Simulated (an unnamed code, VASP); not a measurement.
# NaCl (Halite) in two plane-wave programs

Wanted: the spread between two codes on one cell, functional and k mesh. The cell is taken from a series of runs on this material, whose earlier steps may have relaxed, scaled, displaced or heated it; both programs get it as it stands.

Program: the unnamed code. Level of theory: plane waves, with VASP 6.6.1 beside it; PBE. Results are calculated unless marked as measured.

## (1) Starting point

It takes space group Fm-3m (No. 225, cubic). The conventional cell has a = 5.640 Å, b = 5.640 Å, c = 5.640 Å, α = 90.00°, β = 90.00°, γ = 90.00°. Na has 6 Cl at 2.82 Å nearest. Nearest to Cl lie 6 Na at 2.82 Å. Farther neighbours and most contacts between anions are not listed.

Coordinates:

```cif
data_structure
_symmetry_space_group_name_H-M 'Fm-3m'
_symmetry_Int_Tables_number 225
_cell_length_a 5.6401
_cell_length_b 5.6401
_cell_length_c 5.6401
_cell_angle_alpha 90.000
_cell_angle_beta 90.000
_cell_angle_gamma 90.000
_cell_volume 179.42
loop_
_atom_site_label
_atom_site_type_symbol
_atom_site_symmetry_multiplicity
_atom_site_Wyckoff_symbol
_atom_site_fract_x
_atom_site_fract_y
_atom_site_fract_z
_atom_site_occupancy
Na1 Na 4 a 0.00000 0.00000 0.00000 1
Cl1 Cl 4 b 0.50000 0.00000 0.00000 1
```

## (2) the unnamed code: single point, PBE

The unnamed code runs on its default PAW (the set named soft_2) files.

A single point takes one fixed geometry, so differences don't come from the geometry; what else differs is listed under the comparison.

Contents of input.yaml:

```yaml
crystal:
  lattice:
    - [0.0, 2.82005, 2.82005]
    - [2.82005, 0.0, 2.82005]
    - [2.82005, 2.82005, 0.0]
  atoms:
    - { symbol: Na, position: [0.0, 0.0, 0.0] }
    - { symbol: Cl, position: [0.5, 0.5, 0.5] }
kpoints:
  mp_grid: { grid: [8, 8, 8] }
hamiltonian:
  xc: pbe
scf:
  occupations: { method: fixed }
  n_extra_bands: 30
output:
  optics: { e_range: [0, 25], de: 0.1, sigma: 0.2 }
```

Command:

```sh
dft run input.yaml --threads 3 --pin off --max-ram 92160MiB --backend cuda --events-out ev --progress --plain --runs-dir out --devices 1 --max-vram 13GiB
```

Numbers of over 12 decimals in the logs are rounded to 6 here.

Log:

```text
scf.n_extra_bands = 30 over 8 filled bands (N_el = 16.0): the run solves 38 bands
GPUs: using 1 of 1 available (devices: 1).
Engine: dft, x86_64-unknown-linux-gnu
Pseudopotentials: kind: paw
Pseudopotential: Na, paw, valence charge 9, recommended cutoff 420 eV (normal), Na.paw
Pseudopotential: Cl, paw, valence charge 7, recommended cutoff 420 eV (normal), Cl.paw
Functional definition: PBE
  parameter kappa = 0.804
  parameter beta = 0.066725
  exchange = pbe_x(kappa = kappa, mu = beta*pi^2/3)
  correlation = pbe_c(beta = beta)
device memory: the entry about to start is reckoned to put 1.1 GiB on a device that reports 59.9 GiB free (of which the cap on the GPU budget leaves the run 13.0 GiB)
GPU FFT provider: cuFFT
GPU libraries: cuBLAS 13.8.2, cuFFT 12.4.0, cuSOLVER 12.3.4
Crystal: 2 atoms, lattice volume = 44.854 Å³
Basis set: ecut = 420 eV, 893 PW (Γ)
Bands: 38, of which v1, the nominal top of the filled ones, is band 8 counted from 1 (7 counted from 0)
Symmetry: 48 space group operations
Space group: Fm-3m (ITA 225), of the structure as read, at distance tolerance 3.6e-5 Å
k-points: 29 of 512
Non-local potential: Na, projectors of the file, l = 0: 3, l = 1: 2, l = 2: 1
Non-local potential: Cl, projectors of the file, l = 0: 2, l = 1: 2, l = 2: 2
PAW form: soft (Blöchl's): semilocal exchange-correlation on the pseudo side does not see the compensation charge
PAW one-centre angular grid: Na, 110 points (default); XC on 64 Gauss nodes
PAW one-centre angular grid: Cl, 110 points (default); XC on 64 Gauss nodes
Initial density: superposition of atomic densities (neutral atoms: chi_scale 0, normalization atom), corrected by the library's trained network
Initial wavefunctions: pseudopotential atomic-orbital guess
GPU buffer pool allocated for 19683 grid points (all kernels)
GPU transforms: local potential and band sums: pruned to the plane-wave sphere, on 25×27×27
Functional: x = pbe(κ = 0.804, μ = 0.219515), c = pbe(β = 0.066725)
SCF iter   1: F=—  HF=-2569.551917 eV  |F-HF|=—  |Δ(HF+E_count)|=         —  Δρ=4.33e-4  dr2=9.62e-5  ethr=1.77e-3  ⟨swp⟩=5.0  Hψ=4046  notcnv=0  defer=794
preconditioner: auto → none  [insulator: Δε(μ)=5.105 eV  Ē_g=37.010 eV  n_scr=14 (ndim 8)  ℏωp=20.7 eV  f_vac=0.033  ε∞_Penn≈1.3]
SCF iter   2: F=—  HF=-2569.551970 eV  |F-HF|=—  |Δ(HF+E_count)|=   5.31e-5  Δρ=4.88e-4  dr2=1.66e-4  ethr=6.01e-7  ⟨swp⟩=2.2  Hψ=1642  notcnv=0  defer=811
SCF iter   3: F=—  HF=-2569.551930 eV  |F-HF|=—  |Δ(HF+E_count)|=   4.04e-5  Δρ=2.57e-4  dr2=4.69e-5  ethr=6.01e-7  ⟨swp⟩=2.0  Hψ=435  notcnv=0  defer=782
SCF iter   4: F=—  HF=-2569.551917 eV  |F-HF|=—  |Δ(HF+E_count)|=   1.28e-5  Δρ=3.95e-5  dr2=1.23e-6  ethr=2.93e-7  ⟨swp⟩=2.0  Hψ=464  notcnv=0  defer=726
SCF iter   5: F=—  HF=-2569.551937 eV  |F-HF|=—  |Δ(HF+E_count)|=   2.02e-5  Δρ=1.38e-5  dr2=1.24e-7  ethr=7.71e-9  ⟨swp⟩=2.0  Hψ=493  notcnv=0  defer=725
SCF iter   6: F=—  HF=-2569.551937 eV  |F-HF|=—  |Δ(HF+E_count)|=   4.39e-8  Δρ=2.29e-6  dr2=2.98e-9  ethr=7.75e-10  ⟨swp⟩=2.0  Hψ=455  notcnv=0  defer=725
SCF iter   7: F=—  HF=-2569.551937 eV  |F-HF|=—  |Δ(HF+E_count)|=   1.00e-9  Δρ=1.80e-7  dr2=2.15e-11  ethr=1.86e-11  ⟨swp⟩=2.0  Hψ=493  notcnv=0  defer=725
SCF iter   8: F=-2569.551937 eV  HF=-2569.551937 eV  |F-HF|=1.82e-12  |Δ(HF+E_count)|=  2.36e-11  Δρ=7.21e-8  dr2=3.51e-12  ethr=1.00e-12  ⟨swp⟩=10.0  Hψ=6967  notcnv=0
SCF 1 converged in 8 iterations: F = -2569.551937 eV  dr2 = 3.51e-12
  greatest PAW one-centre occupation: 0.999 electrons in one spin orbital (limit 2), on the Na atom at site 0 (counted from 0), in its partial waves of l = 0
device memory: the entry about to start is reckoned to put 0.1 GiB on a device that reports 59.5 GiB free (of which the cap on the GPU budget leaves the run 13.0 GiB)
Optics k sum: 0 of 29 k-points
Optics k sum: 2 of 29 k-points
[...]
Optics k sum: 29 of 29 k-points
device memory: the entry about to start is reckoned to put 0.1 GiB on a device that reports 39.5 GiB free (of which the cap on the GPU budget leaves the run 13.0 GiB)
SCF converged after 8 iterations
Free energy (F): -2569.551937 eV
Harris-Foulkes:  -2569.551937 eV  (|F-HF|=1.82e-12)
Internal energy: -2569.551937 eV  (E = F + TS)
E sigma→0 (E₀):  -2569.551937 eV
Fermi energy:    1.104420 eV
--- Per-component energies (eV) ---
  E_band       = -234.656104
  E_kinetic    = 283.103210
  E_local      = -1529.748345  (includes V_loc(G=0)·N_el)
  E_nonlocal   = 143.578248
  E_hartree    = 539.289046
  E_xc         = -147.094176
  E_vxc        = -173.388149  (∫ρ·V_xc dr)
  E_paw        = -922.542942  (= ΣΔE_a)
  E_vpaw       = -36.779205  (= ΣTr[D̂ρ^β])
  E_aug_tail   = 0.000073  (compensation charges beyond the density's cutoff)
  E_ewald      = -936.137051
  E_smearing   = -0.000000  (= −TS)
  E_closure    = 0.000000  (closes the sum)
  Σ components = -2569.551937   (vs F -2569.551937, Δ=0.00e0)
--- Band table (eV; the first three rows and the last of 29) ---
  k-point 0: bands = [... 4 lower, -11.5517, 1.1044, 1.1044, 1.1044, 6.2116, 12.1378, 12.1378, 12.1378, ... 26 higher]
  k-point 1: bands = [... 4 lower, -11.5051, 0.7367, 1.0639, 1.0639, 6.7070, 11.6193, 12.3266, 12.3266, ... 26 higher]
  k-point 2: bands = [... 4 lower, -11.3896, 0.0102, 0.9690, 0.9690, 7.6809, 11.0790, 12.4096, 12.4096, ... 26 higher]
  k-point 28: bands = [... 4 lower, -11.1533, -0.0802, -0.0802, 0.3534, 9.9017, 10.7759, 10.7759, 12.4154, ... 26 higher]
```

The job ended after 11 s (1 × NVIDIA H100 80GB HBM3 (shared by up to 6 runs) with 3 threads of AMD EPYC 7R13 (Zen 3), shared host; peak memory 1 GiB).

Reading the cycles: dr2 is the Hartree energy of the density residual (eV), the measure of convergence; HF is the Harris–Foulkes estimate of the energy, which meets the free energy F at convergence.

## (3) VASP: single point, PBE

The same cell, functional and mesh now go to VASP, with its own data sets.

Lines of VASP's logs that name or quote its potential files are left out.

Contents of INCAR:

```
SYSTEM = NaCl
PREC = Accurate
ENCUT = 400
EDIFF = 1E-06
NELM = 120
ISMEAR = 0
SIGMA = 0.01
LREAL = .FALSE.
ALGO = Normal
GGA = PE
NBANDS = 13
LORBIT = 11
LWAVE = .FALSE.
LCHARG = .FALSE.
ISIF = 2
LASPH = .TRUE.
GGA_COMPAT = .FALSE.
EFERMI = MIDGAP
```

Contents of POSCAR:

```
NaCl
1.0
    0.0000000000      2.8200500000      2.8200500000
    2.8200500000      0.0000000000      2.8200500000
    2.8200500000      2.8200500000      0.0000000000
Na Cl
1 1
Direct
    0.0000000000      0.0000000000      0.0000000000
    0.5000000000      0.5000000000      0.5000000000
```

Contents of KPOINTS:

```
Automatic mesh
0
Gamma
8 8 8
0 0 0
```

PAW data sets: Na_pv and Cl (PBE family, release 64).

Command:

```sh
mpirun -np 1 vasp_std
```

Log:

```text
[banner, memory and clock lines left out]
running    1 mpi-ranks, on    1 nodes
 distrk:  each k-point on    1 cores,    1 groups
 distr:  one band on    1 cores,    1 groups

 POSCAR found type information on POSCAR NaCl
 POSCAR found :  2 types and       2 ions
 LDA part: xc-table for (Slater+PW92), standard interpolation
 POSCAR, INCAR and KPOINTS ok, starting setup
 FFT: planning ... GRIDC
 FFT: planning ... GRID_SOFT
 FFT: planning ... GRID
 WAVECAR not read
 entering main loop
       N       E                     dE             d eps       ncg     rms          rms(c)
DAV:   1     0.927711430614E+02    0.92771E+02   -0.63474E+03   759   0.907E+02
DAV:   2     0.726833460109E+00   -0.92044E+02   -0.85148E+02   819   0.244E+02
DAV:   3    -0.684458223506E+01   -0.75714E+01   -0.75285E+01   974   0.704E+01
DAV:   4    -0.697005905278E+01   -0.12548E+00   -0.12543E+00   874   0.989E+00
DAV:   5    -0.697292153679E+01   -0.28625E-02   -0.28624E-02   976   0.150E+00    0.212E+00
DAV:   6    -0.678065499009E+01    0.19227E+00   -0.33917E-01   909   0.351E+00    0.158E+00
DAV:   7    -0.676896657920E+01    0.11688E-01   -0.83556E-02   976   0.172E+00    0.108E+00
DAV:   8    -0.677458558345E+01   -0.56190E-02   -0.99459E-03   794   0.897E-01    0.279E-01
DAV:   9    -0.677449235168E+01    0.93232E-04   -0.20421E-04   924   0.117E-01    0.157E-01
DAV:  10    -0.677462355530E+01   -0.13120E-03   -0.31794E-04   819   0.145E-01    0.572E-02
DAV:  11    -0.677461464162E+01    0.89137E-05   -0.15954E-05   949   0.387E-02    0.150E-02
DAV:  12    -0.677461425383E+01    0.38779E-06   -0.22656E-06   844   0.148E-02
   1 F= -.67746143E+01 E0= -.67746143E+01  d E =0.000000E+00
```

OUTCAR, selected parts (step 3):

```text
ion  position               nearest neighbor table
   1  0.000  0.000  0.000-
   2  0.500  0.500  0.500-

  LATTYP: Found a face centered cubic cell.
 ALAT       =     5.6401000000

 Subroutine GETGRP returns: Found 48 space group operations
 (whereof 48 operations were pure point group operations)

The static configuration has the point symmetry O_h .

 Found     29 irreducible k-points:

   k-points           NKPTS =     29   k-points in BZ     NKDIM =     29   number of bands    NBANDS=     13

   dimension x,y,z NGX =    28 NGY =   28 NGZ =   28
   dimension x,y,z NGXF=    56 NGYF=   56 NGZF=   56

   ENCUT  =  400.0 eV  29.40 Ry    5.42 a.u.   6.50  6.50  6.50*2*pi/ulx,y,z

   NELECT =      14.0000    total number of electrons

 k-points in reciprocal lattice and weights: Automatic mesh
   0.00000000  0.00000000  0.00000000       0.002
   0.12500000  0.00000000  0.00000000       0.016
   0.25000000  0.00000000  0.00000000       0.016
   0.37500000  0.00000000  0.00000000       0.016
   0.50000000  0.00000000  0.00000000       0.008
   0.12500000  0.12500000  0.00000000       0.012
   0.25000000  0.12500000  0.00000000       0.047
   0.37500000  0.12500000  0.00000000       0.047
   0.50000000  0.12500000  0.00000000       0.047
[...]
-0.37500000  0.50000000  0.12500000       0.023
  -0.25000000  0.50000000  0.25000000       0.012

 average (electrostatic) potential at core
       1 -47.3633       2 -93.5379

 E-fermi :   1.8203

 k-point     1 :       0.0000    0.0000    0.0000
  band No.  band energies     occupation
    ...
      3     -21.5478      2.00000
      4     -13.3923      2.00000
      5      -0.7312      2.00000
      6      -0.7312      2.00000
      7      -0.7312      2.00000
      8       4.3719      0.00000
      9      10.3863      0.00000
     10      10.3863      0.00000
     11      10.3863      0.00000
     12      12.5486      0.00000
    ...

 k-point     2 :       0.1250    0.0000    0.0000
  band No.  band energies     occupation
    ...
      3     -21.5479      2.00000
      4     -13.3453      2.00000
      5      -1.0996      2.00000
      6      -0.7718      2.00000
      7      -0.7718      2.00000
      8       4.8678      0.00000
      9       9.8450      0.00000
     10      10.5784      0.00000
     11      10.5784      0.00000
     12      12.2864      0.00000
    ...

 k-point     3 :       0.2500    0.0000    0.0000
  band No.  band energies     occupation
    ...
      3     -21.5485      2.00000
      4     -13.2287      2.00000
      5      -1.8272      2.00000
      6      -0.8669      2.00000
      7      -0.8669      2.00000
      8       5.8445      0.00000
      9       9.2804      0.00000
     10      10.6650      0.00000
     11      10.6650      0.00000
     12      12.5019      0.00000
    ...

  Total        0.1587551      0.1587551      0.1587551     -0.0000000      0.0000000     -0.0000000
  in kB        5.6707138      5.6707138      5.6707138     -0.0000000      0.0000000     -0.0000000
  external PRESSURE =       5.6707138 kB  Pullay stress =       0.0000000 kB

  energy-cutoff  :      400.00
  volume of cell :       44.85
      direct lattice vectors                 reciprocal lattice vectors
     0.000000000  2.820050000  2.820050000    -0.177301821  0.177301821  0.177301821
     2.820050000  0.000000000  2.820050000     0.177301821 -0.177301821  0.177301821
     2.820050000  2.820050000  0.000000000     0.177301821  0.177301821 -0.177301821

 POSITION                                       TOTAL-FORCE (eV/Angst)
 -----------------------------------------------------------------------------------
      0.00000      0.00000      0.00000         0.000000      0.000000      0.000000
      2.82005      2.82005      2.82005        -0.000000     -0.000000     -0.000000
 -----------------------------------------------------------------------------------
    total drift:                                0.000000      0.000000      0.000000

  FREE ENERGIE OF THE ION-ELECTRON SYSTEM (eV)
  ---------------------------------------------------
  free  energy   TOTEN  =        -6.7746142538 eV

  energy  without entropy=       -6.7746142538  energy(sigma->0) =       -6.77461425

 total charge
# of ion       s       p       d       tot
------------------------------------------
    1        0.042   5.979   0.000   6.021
    2        1.588   3.583   0.000   5.170
--------------------------------------------------
tot          1.630   9.561   0.000  11.192

[... 3 further parts left out ...]
```

The run ends at a pressure of 0.57 GPa.

## (4) Differences

Known differences besides the potentials themselves: fixed occupations in the unnamed code, narrow Gaussian smearing in VASP; the data sets hold 16 valence electrons in the unnamed code (on its default PAW (the set named soft_2) files) and 14 in VASP; the cutoff is 420 eV in the unnamed code and 400 eV in VASP. Total energies have different zeros and are not compared.

The two programs side by side:

```csv
quantity,unnamed code,VASP,difference
gap on the k mesh (eV),5.107,5.103,+0.004
```

A gap on the mesh is an upper bound, since the band edges may lie between its points.

## (5) What came out

```yaml
difference_in_gap_on_the_k_mesh_single_point_pbe: 0.0041 eV
```

In words: The difference in gap on the k mesh is 0.0041 eV (single point, PBE), within the 0.08 eV picked in this series as the mark of a large difference. The data sets hold unlike numbers of valence electrons (16 in the unnamed code and 14 in VASP), so part of the differences may come from the potentials. How closely two codes agree says nothing of how well the functional describes the real material.

[Lines on the potential files, build, host, timing and source positions are cut from VASP's logs without a mark.]

[Logs are printed without paths, hosts, clocks, repeated set-up lines and the standing remarks that a program may print on its own settings, such as how far it seeks lower states.]

[Hosts, paths, dates, database ids (printed as entryN), source tags and the programs' standing remarks are cut or masked in the printed files.]

[VASP runs that did not converge can be left out without a line of their own.]
